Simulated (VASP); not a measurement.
# TcNi under changes of volume

One of the cells (13.071 Å³/atom); the others are scaled copies at fixed shape and fractional positions:

```xyz
2
Lattice="2.6717 0.0000 0.0000 -1.3359 2.3138 0.0000 0.0000 0.0000 4.2287" Properties=species:S:1:pos:R:3 pbc="T T T"
Tc    1.3359    0.7713    0.0000
Ni    0.0000    0.0000    2.1144
```

The cell comes from a database or a generator and needn't be the stable form of this composition.

```yaml
Program: VASP 6.6.1
Functional: r2SCAN
Potentials_or_basis: VASP PAW PBE potentials, release 64 (Tc_pv, Ni)
Cutoff: 520 eV
k_mesh: 11 × 11 × 6
Occupations: fermi-dirac, width 0.05 eV
Spin: collinear spin, ferromagnetic start
Starting_moments: "[0.0, 1.0] μB"
```

```csv
volume (Å³/atom),energy over the lowest point (meV/atom),pressure (GPa),moment (μB per cell)
12.046,?,?,?
12.302,2.11,4.1,0.33
12.558,0.00,-1.7,0.34
13.071,20.92,-11.3,0.36
13.327,42.15,-15.4,0.38
13.583,69.52,-19.0,0.39
```

Problem. What does the run at 12.046 Å³/atom give?

Solution. Energy over the lowest point 13.98 meV/atom; pressure 10.4 GPa; moment 0.32 μB per cell.

Worked out: A Birch-Murnaghan fit of order 3 (a polynomial in V^(-2/3)) to the other rows has its minimum at 12.49 Å³/atom with B0 = V·E''(V) = 273 GPa and B' = 4.6 at fixed shape and positions, which overstates the stiffness. It gives 13.95 meV/atom at 12.046 Å³/atom, against the run's 13.98, and -dE/dV = 10.7 GPa, against 10.4. A straight line through the other rows of the moment, of slope 0.0476 μB per Å³/atom, extrapolates to 0.32 μB, against the run's 0.32.

Energies are extrapolated to zero smearing.

Caveats: the PAW data sets were made with another functional, which shifts forces and pressure a little.

Timing: 5 timed runs behind this (r2SCAN equation of state; inputs of 2 atoms) took 85 s to 1.8 min of wall time each (median 92 s), on one MPI rank of Intel Xeon 6975P-C (Granite Rapids). Launch command: `mpirun -np 1 vasp_std > vasp.out`. The hosts were shared with other jobs, which can slow a run.
